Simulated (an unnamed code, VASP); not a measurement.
## GaSb in two plane-wave programs

One calculation is typed for both programs; each brings its own data sets. How far apart do they land? The structure shown is the end of the unnamed-code relaxation below.

Main program and level: unnamed code; plane waves, with VASP 6.6.1 beside it; r2SCAN.

**1. The starting structure**

Symmetry: F-43m, No. 216, cubic system. Conventional cell: a = 5.966 Å, b = 5.966 Å, c = 5.966 Å, α = 90.00°, β = 90.00°, γ = 90.00°. Ga has 4 Sb at 2.58 Å nearest. Sb has 4 Ga at 2.58 Å nearest. Farther neighbours are not listed.

**2. The unnamed code: relaxation, r2SCAN**

The unnamed code runs on its PAW soft_1 files.

This run makes the geometry at which the two programs are then compared.

Input file input.yaml:

```yaml
crystal:
  lattice:
    - [-0.0001131494, 2.9828640432, 2.9828640432]
    - [2.9828640432, -0.0001131494, 2.9828640432]
    - [2.9828640432, 2.9828640432, -0.0001131494]
  atoms:
    - { symbol: Ga, position: [2.1558e-06, 2.1558e-06, 2.1558e-06] }
    - { symbol: Sb, position: [0.7499978442, 0.7499978442, 0.7499978442] }
kpoints:
  mp_grid: { grid: [12, 12, 12], shift: [0.5, 0.5, 0.5] }
hamiltonian:
  xc: r2scan
  pseudopotentials: { kind: paw, paw: { folder: soft_1 } }
scf:
  occupations: { method: gaussian, width: 0.02 }
output:
  forces: true
  stress: true
  eigenvalues: true
relax:
  adjacent_minimum: "off"
  f_tol: 0.001
  max_steps: 60
  cell: { stress_tol: 0.01, fix: [volume] }
```

Launch:

```bash
dft run input.yaml --threads 4 --pin off --max-ram 10240MiB --backend cpu --events-out ev --progress --plain --runs-dir out
```

Numbers of over 12 decimals in the logs are rounded to 6 here.

The program printed:

```text
Engine: dft, x86_64-unknown-linux-gnu
Pseudopotentials: kind: paw
Pseudopotential: Ga, paw, valence charge 13, recommended cutoff 500 eV (meta_gga), soft_1/Ga.paw
Pseudopotential: Sb, paw, valence charge 15, recommended cutoff 500 eV (meta_gga), soft_1/Sb.paw
Functional definition: r2SCAN
  parameter k0 = 0.174
  parameter k1 = 0.065
  parameter a1 = 4.9479
  exchange = r2scan_x(k0 = k0, k1 = k1, a1 = a1)
  correlation = r2scan_c
Crystal: 2 atoms, lattice volume = 53.083 Å³
Basis set: ecut = 500 eV, 1363 PW (Γ), exchange–correlation on 128×128×128 points (64 copies of the dense FFT grid, shifted against one another)
Bands: 18, of which v1, the nominal top of the filled ones, is band 14 counted from 1 (13 counted from 0)
Symmetry: 6 space group operations
Space group: R3m (ITA 160), of the structure as read, at distance tolerance 3.8e-5 Å
k-points: 182 of 1728 (time reversal used)
Non-local potential: Ga, projectors of the file, l = 0: 2, l = 1: 2, l = 2: 3, l = 3: 1
Non-local potential: Sb, projectors of the file, l = 0: 2, l = 1: 2, l = 2: 2, l = 3: 1
PAW form: soft (Blöchl's): semilocal exchange-correlation on the pseudo side does not see the compensation charge
PAW frozen core: Ga, regenerated for the run's functional (the file was generated under x = pbe(κ = 0.804, μ = 0.219515), c = pbe(β = 0.066725))
PAW frozen core: Sb, regenerated for the run's functional (the file was generated under x = pbe(κ = 0.804, μ = 0.219515), c = pbe(β = 0.066725))
PAW one-centre angular grid: Ga, 590 points (default); XC on 160 Gauss nodes
PAW one-centre angular grid: Sb, 590 points (default); XC on 160 Gauss nodes
Initial density: superposition of atomic densities (chi_scale 0.1, normalization cell, long waves kept (reshape's long-wave potential 0.00 eV rms))
Initial wavefunctions: pseudopotential atomic-orbital guess
Functional: x = r2scan, c = r2scan; τ floored in thin density (d = 2e-4 eV/Å³)
iter 1 solved again at ethr=1.80e-3 eV; its pass at ethr=3.10e-3 eV (dr2=5.04e-1 eV) is discarded
SCF iter   1: F=—  HF=-10289.810657 eV  |F-HF|=—  |Δ(HF+E_count)|=         —  Δρ=3.84e-2  dr2=5.02e-1  dr2_τ=6.60e-3  ethr=1.80e-3  ⟨swp⟩=1.0  Hψ=22715  notcnv=0
preconditioner: auto → none  [insulator: Δε(μ)=0.773 eV  Ē_g=15.938 eV  σ=0.020 eV  W_gap=1.00  n_scr=14 (ndim 8)  ℏωp=21.6 eV  f_vac=0.001  D(μ)=0.00/eV (n_scr^D=0)  ε∞_Penn≈2.8]
SCF iter   2: F=—  HF=-10289.845931 eV  |F-HF|=—  |Δ(HF+E_count)|=   3.53e-2  Δρ=1.78e-2  dr2=8.83e-2  dr2_τ=9.27e-4  ethr=1.79e-3  ⟨swp⟩=2.6  Hψ=5127  notcnv=0
SCF iter   3: F=—  HF=-10289.879072 eV  |F-HF|=—  |Δ(HF+E_count)|=   3.31e-2  Δρ=7.66e-3  dr2=2.23e-2  dr2_τ=1.47e-4  ethr=3.15e-4  ⟨swp⟩=2.6  Hψ=5865  notcnv=0
SCF iter   4: F=—  HF=-10289.868969 eV  |F-HF|=—  |Δ(HF+E_count)|=   1.01e-2  Δρ=8.15e-4  dr2=1.62e-4  dr2_τ=6.12e-6  ethr=7.96e-5  ⟨swp⟩=3.0  Hψ=6665  notcnv=0
SCF iter   5: F=—  HF=-10289.869044 eV  |F-HF|=—  |Δ(HF+E_count)|=   7.49e-5  Δρ=3.74e-4  dr2=2.51e-5  dr2_τ=5.42e-7  ethr=5.77e-7  ⟨swp⟩=2.2  Hψ=5852  notcnv=0
SCF iter   6: F=—  HF=-10289.869055 eV  |F-HF|=—  |Δ(HF+E_count)|=   1.16e-5  Δρ=3.81e-5  dr2=4.81e-7  dr2_τ=1.11e-8  ethr=8.97e-8  ⟨swp⟩=2.1  Hψ=5610  notcnv=0
SCF iter   7: F=-10289.869055 eV  HF=-10289.869055 eV  |F-HF|=1.98e-8  |Δ(HF+E_count)|=   1.35e-7  Δρ=9.72e-6  dr2=2.47e-8  dr2_τ=5.65e-10  ethr=3.57e-10  ⟨swp⟩=7.0  Hψ=17217  notcnv=0
SCF 1 converged in 7 iterations: F = -10289.869055 eV  dr2 = 2.47e-8
  greatest PAW one-centre occupation: 0.994 electrons in one spin orbital (limit 2), on the Sb atom at site 1 (counted from 0), in its partial waves of l = 2
relax step   1: F+E_penalty+E_count = -10289.86905546 eV  Δ(F+E_penalty+E_count) = +0.000e0 eV  max|allowed force component| = 5.191e-4 eV/Å  Δτ_max = 0.0000 Å  P = +5.377 GPa  Ω = 53.083 Å³  fix = [volume]  reactions: volume +5.377 GPa  (7 SCF iters, dr2 threshold 1.00e-7 eV, accepted)
Initial density: handed on by an earlier stage of this run
Initial wavefunctions: pseudopotential atomic-orbital guess (no wavefunctions were taken with the density)
iter 1 solved again at ethr=4.58e-7 eV; its pass at ethr=3.10e-3 eV (dr2=1.28e-4 eV) is discarded
SCF iter   1: F=—  HF=-10289.869056 eV  |F-HF|=—  |Δ(HF+E_count)|=         —  Δρ=1.04e-5  dr2=2.92e-8  dr2_τ=5.08e-10  ethr=4.58e-7  ⟨swp⟩=3.0  Hψ=27093  notcnv=0
eigensolver tolerance schedule: the retry pair's looser diagonalisation over-reported the residual by 4388.90 of it (diagonalisation noise at 1.84 of the residual, at the tolerance the schedule requests for it); recorded, not acted on — ethr = c·dr2/N_el stays at c = 1.0e-1
preconditioner: auto → none  [insulator: Δε(μ)=0.938 eV  Ē_g=15.578 eV  σ=0.020 eV  W_gap=1.00  n_scr=14 (ndim 8)  ℏωp=21.6 eV  f_vac=0.066  D(μ)=0.00/eV (n_scr^D=0)  ε∞_Penn≈2.9]
SCF iter   2: F=—  HF=-10289.869055 eV  |F-HF|=—  |Δ(HF+E_count)|=   5.86e-7  Δρ=4.79e-6  dr2=6.15e-9  dr2_τ=2.79e-10  ethr=1.04e-10  ⟨swp⟩=3.0  Hψ=6806  notcnv=0
SCF iter   3: F=—  HF=-10289.869055 eV  |F-HF|=—  |Δ(HF+E_count)|=   8.58e-9  Δρ=1.68e-6  dr2=8.89e-10  dr2_τ=1.63e-11  ethr=2.20e-11  ⟨swp⟩=2.0  Hψ=4889  notcnv=0
SCF iter   4: F=—  HF=-10289.869055 eV  |F-HF|=—  |Δ(HF+E_count)|=  3.84e-10  Δρ=3.63e-7  dr2=6.02e-11  dr2_τ=2.31e-12  ethr=3.17e-12  ⟨swp⟩=2.0  Hψ=5824  notcnv=0
SCF iter   5: F=—  HF=-10289.869055 eV  |F-HF|=—  |Δ(HF+E_count)|=  2.36e-11  Δρ=1.96e-7  dr2=7.63e-12  dr2_τ=1.08e-13  ethr=2.15e-13 (applied; sched 1.00e-12)  ⟨swp⟩=2.0  Hψ=4914  notcnv=0
SCF iter   6: F=-10289.869055 eV  HF=-10289.869055 eV  |F-HF|=0.00e0  |Δ(HF+E_count)|=  7.28e-12  Δρ=3.82e-8  dr2=3.68e-13  dr2_τ=8.38e-15  ethr=1.00e-12  ⟨swp⟩=4.0  Hψ=14629  notcnv=0
SCF 2 converged in 6 iterations: F = -10289.869055 eV  dr2 = 3.68e-13
relax step   2: F+E_penalty+E_count = -10289.86905547 eV  Δ(F+E_penalty+E_count) = -6.552e-9 eV  max|allowed force component| = 5.190e-4 eV/Å  Δτ_max = 0.0000 Å  P = +5.377 GPa  Ω = 53.083 Å³  fix = [volume]  reactions: volume +5.377 GPa  stress off target by 3.74e-3 GPa on what of the cell is left free  SCF on the basis re-selected at this cell (its energy is not comparable with the rows above)  (6 SCF iters)
basis re-selected at this cell: Δ(F+E_penalty+E_count) = -6.552e-9 eV, ΔP = -0.000 GPa vs the last step (what re-selecting the basis moved, of the pressure what is left beyond the Pulay correction that the steps carried, after the strain that the cell walked since its last selection, with what the two solves' SCF thresholds leave and, on support functions, any second-order correction that the steps lacked; it is no m [...]
SCF converged after 6 iterations
Free energy (F): -10289.869055 eV
Harris-Foulkes:  -10289.869055 eV  (|F-HF|=0.00e0)
Internal energy: -10289.869055 eV  (E = F + TS)
E sigma→0 (E₀):  -10289.869055 eV
Fermi energy:    9.104144 eV
--- Per-component energies (eV) ---
  E_band       = -252.333855
  E_kinetic    = 275.912035
  E_local      = -3280.372306  (includes V_loc(G=0)·N_el)
  E_nonlocal   = 300.135062
  E_hartree    = 1695.302313
  E_xc         = -148.213530
  E_vxc        = -153.000530  (∫ρ·V_xc dr)
  E_paw        = -6574.959157  (= ΣΔE_a)
  E_vpaw       = -794.281984  (= ΣTr[D̂ρ^β])
  E_aug_tail   = 0.000076  (compensation charges beyond the density's cutoff)
  E_vtau       = 8.669160  (kinetic-family band-sum trace: ∫τ·v_τ [+ j·A + Jᵃ·Aᵃ] dr)
  E_ewald      = -2557.526540
  E_core_change = -0.147008  (= ΣΔE_core)
  E_smearing   = -0.000000  (= −TS)
  E_closure    = 0.000000  (closes the sum)
  Σ components = -10289.869055   (vs F -10289.869055, Δ=0.00e0)
--- Forces (eV/Å), atoms counted from 1 ---
  atom   1  Ga     0.00051904     0.00051904     0.00051904
  atom   2  Sb    -0.00051905    -0.00051905    -0.00051905
  max |Σ_I F_I| component: 1.83e-9 eV/Å
--- Stress (GPa, compression-positive) ---
        5.377301       0.001869       0.001869
        0.001869       5.377301       0.001869
        0.001869       0.001869       5.377301
  P = ⅓ Tr σ = 5.3773 GPa (53.773 kbar)
--- Band table (eV; the first three rows and the last of 182) ---
  k-point 0: bands = [... 10 lower, -3.8053, 8.2653, 8.6351, 8.6351, 10.0090, 11.6910, 11.6910, 11.7263]
  k-point 1: bands = [... 10 lower, -3.6952, 7.1838, 8.2159, 8.5672, 10.4565, 11.7953, 11.9171, 12.4203]
  k-point 2: bands = [... 10 lower, -3.4257, 5.6512, 7.8110, 8.2720, 10.3811, 12.1748, 12.4515, 13.5849]
  k-point 181: bands = [... 10 lower, -1.8367, 1.7313, 6.6708, 7.2222, 10.1654, 12.5730, 12.9497, 15.9762]
--- Relaxed structure (1 steps of the walk, 1 accepted, 1 SCFs on fresh bases) ---
  F+E_penalty+E_count = -10289.86905547 eV   max|allowed force component| = 5.190e-4 eV/Å   (the final SCF, on the basis selected at the relaxed cell)
  cell:  # Å, volume = 53.0830 Å³
    - [-0.0001131494, 2.9828640432, 2.9828640432]
    - [2.9828640432, -0.0001131494, 2.9828640432]
    - [2.9828640432, 2.9828640432, -0.0001131494]
  atoms:
    - { symbol: Ga, position: [2.1557999999999998e-6, 2.1557999999999998e-6, 2.1557999999999998e-6] }
    - { symbol: Sb, position: [0.749998, 0.749998, 0.749998] }
```

The job ended after 7.3 s (4 threads of AMD EPYC 9B45 (Zen 5), shared host; peak memory 0.75 GiB).

In the SCF lines HF is the Harris–Foulkes energy and dr2 the Hartree energy of the density residual, in eV; the loop may stop once dr2 is under the threshold and the program's other checks hold. Hψ counts applications of the Hamiltonian.

[end of part 1 of 4]

[Lines on the potential files, build, host, timing and source positions are cut from VASP's logs without a mark.]

[Logs are printed without paths, hosts, clocks, repeated set-up lines and the standing remarks that a program may print on its own settings, such as how far it seeks lower states.]

[Hosts, paths, dates, database ids (printed as entryN), source tags and the programs' standing remarks are cut or masked in the printed files.]

[VASP runs that did not converge can be left out without a line of their own.]
